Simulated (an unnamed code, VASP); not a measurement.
# GaAs: VASP beside the unnamed code

Aim: how closely do two programs agree when they are given the same cell, functional and k mesh? The cell is taken from a series of runs on this material, whose earlier steps may have relaxed, scaled, displaced or heated it; both programs get it as it stands.

Method: plane waves, with VASP 6.6.1 beside it; PBE, in the unnamed code.

## Step 1: The starting structure

It takes space group Imm2 (No. 44, orthorhombic). Conventional cell: a = 4.062 Å, b = 4.185 Å, c = 5.674 Å, α = 90.00°, β = 90.00°, γ = 90.00°. Nearest to Ga lie 4 As at 2.49 to 2.52 Å. Nearest to As lie 4 Ga at 2.49 to 2.52 Å. Farther neighbours are not listed.

## Step 2: VASP: zone-centre phonons, PBE

Second derivatives magnify differences that forces hide, and they need a tight electronic threshold.

Lines of VASP's logs that name or quote its potential files are left out.

The input, INCAR:

```
SYSTEM = GaAs
PREC = Accurate
ENCUT = 500
EDIFF = 1E-08
NELM = 120
ISMEAR = 0
SIGMA = 0.02
LREAL = .FALSE.
ALGO = Normal
GGA = PE
NBANDS = 15
LORBIT = 11
LWAVE = .FALSE.
LCHARG = .FALSE.
ISIF = 2
IBRION = 8
LASPH = .TRUE.
GGA_COMPAT = .FALSE.
KPAR = 2
```

The input, POSCAR:

```
GaAs
1.0
    0.0434072568      2.9157283390      2.8369898459
    2.9157283390      0.0434072568      2.8369898459
    2.9591355958      2.9591355958      0.0000000000
Ga As
1 1
Direct
    0.9981584978      0.9981584978      0.0018415022
    0.7518415022      0.7518415022      0.7481584978
```

The input, KPOINTS:

```
Automatic mesh
0
Gamma
12 12 12
0 0 0
```

PAW data sets: Ga_d and As (PBE family, release 64).

The run is started by

```
$ mpirun -np 2 vasp_std
```

Numbers of over 12 decimals in the logs are rounded to 6 here.

The log of the run:

```text
[banner, memory and clock lines left out]
running    2 mpi-ranks, on    1 nodes
 distrk:  each k-point on    1 cores,    2 groups
 distr:  one band on    1 cores,    1 groups

 POSCAR found type information on POSCAR GaAs
 POSCAR found :  2 types and       2 ions
 LDA part: xc-table for (Slater+PW92), standard interpolation
 POSCAR, INCAR and KPOINTS ok, starting setup
 FFT: planning ... GRIDC
 FFT: planning ... GRID_SOFT
 FFT: planning ... GRID
 WAVECAR not read
 entering main loop
       N       E                     dE             d eps       ncg     rms          rms(c)
DAV:   1     0.810155382410E+02    0.81016E+02   -0.88178E+03  8496   0.158E+03
DAV:   2    -0.205533428130E+01   -0.83071E+02   -0.79677E+02  9646   0.307E+02
DAV:   3    -0.831023603813E+01   -0.62549E+01   -0.62334E+01  9996   0.682E+01
DAV:   4    -0.841009287262E+01   -0.99857E-01   -0.99830E-01 10445   0.965E+00
DAV:   5    -0.841159049471E+01   -0.14976E-02   -0.14976E-02 10528   0.104E+00    0.271E+00
DAV:   6    -0.827858468406E+01    0.13301E+00   -0.22456E-01 12980   0.787E+00    0.162E+00
DAV:   7    -0.826261763165E+01    0.15967E-01   -0.57746E-02 10621   0.172E+00    0.553E-01
DAV:   8    -0.826349821037E+01   -0.88058E-03   -0.96065E-03 10402   0.115E+00    0.907E-02
DAV:   9    -0.826390323202E+01   -0.40502E-03   -0.95532E-04 10248   0.397E-01    0.537E-02
DAV:  10    -0.826396795970E+01   -0.64728E-04   -0.68194E-05 10863   0.773E-02    0.289E-02
DAV:  11    -0.826402212974E+01   -0.54170E-04   -0.79419E-05  9681   0.676E-02    0.369E-03
DAV:  12    -0.826402255509E+01   -0.42535E-06   -0.14541E-06 10619   0.160E-02    0.147E-03
DAV:  13    -0.826402292836E+01   -0.37327E-06   -0.53520E-07 10150   0.505E-03    0.560E-04
DAV:  14    -0.826402291840E+01    0.99672E-08   -0.14784E-08  9735   0.124E-03
   1 F= -.82640229E+01 E0= -.82640229E+01  d E =-.812449E-07
 Linear response reoptimize wavefunctions to high precision
DAV:   1    -0.826402296067E+01   -0.42275E-07   -0.41692E-09  9926   0.583E-04
DAV:   2    -0.826402296067E+01    0.00000E+00   -0.13034E-10  7063   0.909E-05
 Linear response DOF=           4
 Linear response progress:
  Degree of freedom:   1/  4
       N       E                     dE             d eps       ncg     rms          rms(c)
RMM:   1    -0.164428532303E+00   -0.16443E+00    0.63629E-02 33036   0.789E+00
RMM:   2    -0.163357289880E+00    0.10712E-02   -0.25527E-02 50413   0.134E+00    0.414E-02
RMM:   3    -0.163497417799E+00   -0.14013E-03   -0.32571E-03 52698   0.401E-01    0.265E-02
RMM:   4    -0.163304758677E+00    0.19266E-03   -0.14619E-03 55826   0.183E-01    0.890E-03
RMM:   5    -0.163306770761E+00   -0.20121E-05   -0.46210E-05 54894   0.463E-02    0.412E-03
RMM:   6    -0.163320896482E+00   -0.14126E-04   -0.96126E-06 52816   0.186E-02    0.569E-04
RMM:   7    -0.163319891791E+00    0.10047E-05   -0.60927E-06 54344   0.772E-03    0.340E-04
RMM:   8    -0.163323667604E+00   -0.37758E-05   -0.10920E-06 52228   0.337E-03    0.722E-05
RMM:   9    -0.163324011188E+00   -0.34358E-06    0.44193E-08 54381   0.145E-03    0.347E-05
RMM:  10    -0.163324465739E+00   -0.45455E-06   -0.32307E-07 54508   0.686E-04    0.175E-05
RMM:  11    -0.163324585584E+00   -0.11984E-06   -0.25122E-07 51321   0.320E-04    0.767E-06
RMM:  12    -0.163324596159E+00   -0.10575E-07   -0.10807E-07 55104   0.154E-04    0.410E-06
RMM:  13    -0.163324675349E+00   -0.79190E-07    0.24382E-08 54380   0.779E-05    0.901E-07
RMM:  14    -0.163324659070E+00    0.16279E-07   -0.19588E-08 53437   0.411E-05    0.128E-06
RMM:  15    -0.163324679416E+00   -0.20346E-07   -0.15096E-08 53799   0.235E-05    0.151E-07
RMM:  16    -0.163324678120E+00    0.12960E-08   -0.75571E-09 44068   0.146E-05    0.272E-07
 first order change of Fermi-energy  -0.62497E-05
 force on displaced ion       1 direction 1 :  -7.990   0.320   0.003
 Linear response progress:
  Degree of freedom:   2/  4
       N       E                     dE             d eps       ncg     rms          rms(c)
RMM:   1    -0.164201096686E+00   -0.16420E+00    0.74568E-02 10635   0.792E+00
RMM:   2    -0.163177496006E+00    0.10236E-02   -0.24594E-02 15978   0.132E+00    0.415E-02
RMM:   3    -0.163354136583E+00   -0.17664E-03   -0.36816E-03 16769   0.411E-01    0.257E-02
RMM:   4    -0.163176370573E+00    0.17777E-03   -0.18368E-03 17745   0.188E-01    0.940E-03
RMM:   5    -0.163152812892E+00    0.23558E-04   -0.57427E-05 17571   0.459E-02    0.417E-03
RMM:   6    -0.163164746106E+00   -0.11933E-04   -0.66177E-06 16801   0.185E-02    0.579E-04
RMM:   7    -0.163163831632E+00    0.91447E-06   -0.73488E-07 17282   0.782E-03    0.354E-04
RMM:   8    -0.163166775304E+00   -0.29437E-05   -0.23409E-07 16923   0.346E-03    0.122E-04
RMM:   9    -0.163168420123E+00   -0.16448E-05   -0.85182E-08 16897   0.152E-03    0.283E-05
RMM:  10    -0.163168631553E+00   -0.21143E-06   -0.12812E-08 17368   0.720E-04    0.173E-05
RMM:  11    -0.163168924654E+00   -0.29310E-06    0.22654E-09 16924   0.339E-04    0.560E-06
RMM:  12    -0.163168896013E+00    0.28641E-07    0.31505E-09 17542   0.159E-04    0.318E-06
RMM:  13    -0.163168951327E+00   -0.55314E-07    0.16083E-09 17330   0.791E-05    0.129E-06
RMM:  14    -0.163168967420E+00   -0.16093E-07   -0.42607E-09 17139   0.416E-05    0.659E-07
RMM:  15    -0.163168964439E+00    0.29808E-08   -0.22311E-10 16387   0.227E-05    0.478E-07
 first order change of Fermi-energy  -0.13915E+01
 force on displaced ion       1 direction 3 :  -0.000  -0.000  -8.114
 Linear response progress:
  Degree of freedom:   3/  4
       N       E                     dE             d eps       ncg     rms          rms(c)
RMM:   1    -0.443644425351E-01   -0.44364E-01    0.63991E-02 58674   0.140E+00
RMM:   2    -0.435871638025E-01    0.77728E-03   -0.36130E-03 46433   0.354E-01    0.773E-02
RMM:   3    -0.436041518242E-01   -0.16988E-04   -0.27217E-04 53057   0.113E-01    0.440E-02
RMM:   4    -0.438536712977E-01   -0.24952E-03   -0.49615E-05 53056   0.521E-02    0.426E-03
RMM:   5    -0.438643178229E-01   -0.10647E-04   -0.42532E-06 53725   0.144E-02    0.228E-03
RMM:   6    -0.438521357755E-01    0.12182E-04   -0.78488E-07 51215   0.535E-03    0.467E-04
RMM:   7    -0.438518820901E-01    0.25369E-06   -0.10316E-07 53634   0.191E-03    0.170E-04
RMM:   8    -0.438516390187E-01    0.24307E-06   -0.23381E-08 51812   0.804E-04    0.472E-05
RMM:   9    -0.438515589271E-01    0.80092E-07   -0.15411E-09 52315   0.304E-04    0.747E-06
RMM:  10    -0.438514955454E-01    0.63382E-07   -0.71595E-10 53112   0.111E-04    0.409E-06
RMM:  11    -0.438514999525E-01   -0.44071E-08   -0.28589E-10 52137   0.459E-05    0.152E-06
 first order change of Fermi-energy   0.69430E-04
 force on displaced ion       2 direction 1 :  -8.010   0.323  -0.000
 Linear response progress:
  Degree of freedom:   4/  4
       N       E                     dE             d eps       ncg     rms          rms(c)
RMM:   1    -0.442028351399E-01   -0.44203E-01    0.62827E-02 18231   0.139E+00
RMM:   2    -0.434887516548E-01    0.71408E-03   -0.36403E-03 14998   0.344E-01    0.758E-02
RMM:   3    -0.434752540711E-01    0.13498E-04   -0.28401E-04 16965   0.111E-01    0.432E-02
RMM:   4    -0.437007062296E-01   -0.22545E-03   -0.50063E-05 16917   0.517E-02    0.423E-03
RMM:   5    -0.437138444445E-01   -0.13138E-04   -0.44752E-06 17101   0.144E-02    0.220E-03
RMM:   6    -0.437045592324E-01    0.92852E-05   -0.76295E-07 16316   0.530E-03    0.542E-04
RMM:   7    -0.437029605209E-01    0.15987E-05   -0.88107E-08 16771   0.200E-03    0.130E-04
RMM:   8    -0.437028520605E-01    0.10846E-06   -0.20279E-08 16454   0.811E-04    0.509E-05
RMM:   9    -0.437027284906E-01    0.12357E-06   -0.24268E-09 16799   0.318E-04    0.171E-05
RMM:  10    -0.437026425597E-01    0.85931E-07   -0.36789E-10 16533   0.118E-04    0.577E-06
RMM:  11    -0.437026619993E-01   -0.19440E-07   -0.12856E-10 16698   0.499E-05    0.158E-06
RMM:  12    -0.437026590216E-01    0.29777E-08   -0.32260E-11 16817   0.217E-05    0.733E-07
 first order change of Fermi-energy   0.13919E+01
 force on displaced ion       2 direction 3 :  -0.000  -0.000  -8.123
 Linear response finished
```

Hardware: 2 MPI ranks of Intel Xeon Platinum 8488C (Sapphire Rapids), shared host.

From OUTCAR (step 2):

```text
ion  position               nearest neighbor table
   1  0.998  0.998  0.002-   2 2.49   2 2.49   2 2.52   2 2.52
   2  0.752  0.752  0.748-   1 2.49   1 2.49   1 2.52   1 2.52

  LATTYP: Found a body centered orthorhombic cell.
 ALAT       =     4.0620754299
 B/A-ratio  =     1.0302245157
 C/A-ratio  =     1.3968179050

 Subroutine GETGRP returns: Found  4 space group operations
 (whereof  4 operations were pure point group operations)

The static configuration has the point symmetry C_2v.

 Found    280 irreducible k-points:

   k-points           NKPTS =    280   k-points in BZ     NKDIM =    280   number of bands    NBANDS=     15

   dimension x,y,z NGX =    30 NGY =   30 NGZ =   32
   dimension x,y,z NGXF=    60 NGYF=   60 NGZF=   64

   ENCUT  =  500.0 eV  36.75 Ry    6.06 a.u.   7.42  7.42  7.63*2*pi/ulx,y,z

   NELECT =      18.0000    total number of electrons

 k-points in reciprocal lattice and weights: Automatic mesh
   0.00000000  0.00000000  0.00000000       0.001
   0.08333333  0.00000000  0.00000000       0.002
   0.16666667  0.00000000  0.00000000       0.002
   0.25000000  0.00000000  0.00000000       0.002
   0.33333333  0.00000000  0.00000000       0.002
   0.41666667  0.00000000  0.00000000       0.002
   0.50000000  0.00000000  0.00000000       0.001
   0.08333333  0.08333333  0.00000000       0.001
   0.16666667  0.08333333  0.00000000       0.002
[...]
0.25000000  0.25000000  0.50000000       0.001
  -0.25000000  0.25000000  0.50000000       0.001

 average (electrostatic) potential at core
       1 -66.9056       2 -50.8719

  Total       -0.3873526     -0.3873526      0.0418613     -0.4303021      0.0000000      0.0000000
  in kB      -12.8686030    -12.8686030      1.3907150    -14.2954697      0.0000000      0.0000000
  external PRESSURE =      -8.1154970 kB  Pullay stress =       0.0000000 kB

  energy-cutoff  :      500.00
  volume of cell :       48.23
      direct lattice vectors                 reciprocal lattice vectors
     0.043407257  2.915728339  2.836989846    -0.174075246  0.174075246  0.176243140
     2.915728339  0.043407257  2.836989846     0.174075246 -0.174075246  0.176243140
     2.959135596  2.959135596  0.000000000     0.168968262  0.168968262 -0.176243140

 POSITION                                       TOTAL-FORCE (eV/Angst)
 -----------------------------------------------------------------------------------
      2.95914      2.95914      5.66353        -0.000000     -0.000000     -0.001990
      4.43870      4.43870      4.26593         0.000000      0.000000      0.001990
 -----------------------------------------------------------------------------------
    total drift:                               -0.000013     -0.000013     -0.000459

 Eigenvectors and eigenvalues of the dynamical matrix
 ----------------------------------------------------

   1 f  =    7.504038 THz    47.149262 2PiTHz  250.307769 cm-1    31.034194 meV
             X         Y         Z           dx          dy          dz
      2.959136  2.959136  5.663531    -0.508558    0.508558   -0.000000
      4.438703  4.438703  4.265933     0.491293   -0.491293   -0.000000

   2 f  =    7.412185 THz    46.572132 2PiTHz  247.243877 cm-1    30.654320 meV
             X         Y         Z           dx          dy          dz
      2.959136  2.959136  5.663531     0.000000    0.000000    0.719520
      4.438703  4.438703  4.265933    -0.000000   -0.000000   -0.694472

   3 f  =    7.208392 THz    45.291663 2PiTHz  240.446076 cm-1    29.811501 meV
             X         Y         Z           dx          dy          dz
      2.959136  2.959136  5.663531     0.508638    0.508638   -0.000000
      4.438703  4.438703  4.265933    -0.491211   -0.491211    0.000000

   4 f/i=    0.001948 THz     0.012237 2PiTHz    0.064965 cm-1     0.008055 meV
             X         Y         Z           dx          dy          dz
      2.959136  2.959136  5.663531     0.000000    0.000000   -0.694472
      4.438703  4.438703  4.265933     0.000000    0.000000   -0.719520

   5 f/i=    0.003947 THz     0.024799 2PiTHz    0.131655 cm-1     0.016323 meV
             X         Y         Z           dx          dy          dz
      2.959136  2.959136  5.663531    -0.491211   -0.491211   -0.000000
      4.438703  4.438703  4.265933    -0.508638   -0.508638   -0.000000

   6 f/i=    0.005322 THz     0.033439 2PiTHz    0.177525 cm-1     0.022010 meV
             X         Y         Z           dx          dy          dz
      2.959136  2.959136  5.663531     0.491293   -0.491293   -0.000000
      4.438703  4.438703  4.265933     0.508558   -0.508558   -0.000000

 ELASTIC MODULI CONTR FROM IONIC RELAXATION (kBar)
 Direction    XX          YY          ZZ          XY          YZ          ZX
 --------------------------------------------------------------------------------
 XX          -1.0468     -1.0468     -1.6451     11.4421      0.0000     -0.0000
 YY          -1.0468     -1.0468     -1.6451     11.4421     -0.0000      0.0000
 ZZ          -1.6451     -1.6451     -2.5852     17.9813      0.0000      0.0000
 XY          11.4421     11.4421     17.9813   -125.0684     -0.0000     -0.0000
 YZ           0.0000     -0.0000      0.0000     -0.0000   -130.6412     31.8210
 ZX          -0.0000      0.0000      0.0000     -0.0000     31.8210   -118.5395
 --------------------------------------------------------------------------------
```

(Part 1 of 2 ends here.)

[Lines on the potential files, build, host, timing and source positions are cut from VASP's logs without a mark.]

[Logs are printed without paths, hosts, clocks, repeated set-up lines and the standing remarks that a program may print on its own settings, such as how far it seeks lower states.]

[Hosts, paths, dates, database ids (printed as entryN), source tags and the programs' standing remarks are cut or masked in the printed files.]

[VASP runs that did not converge can be left out without a line of their own.]
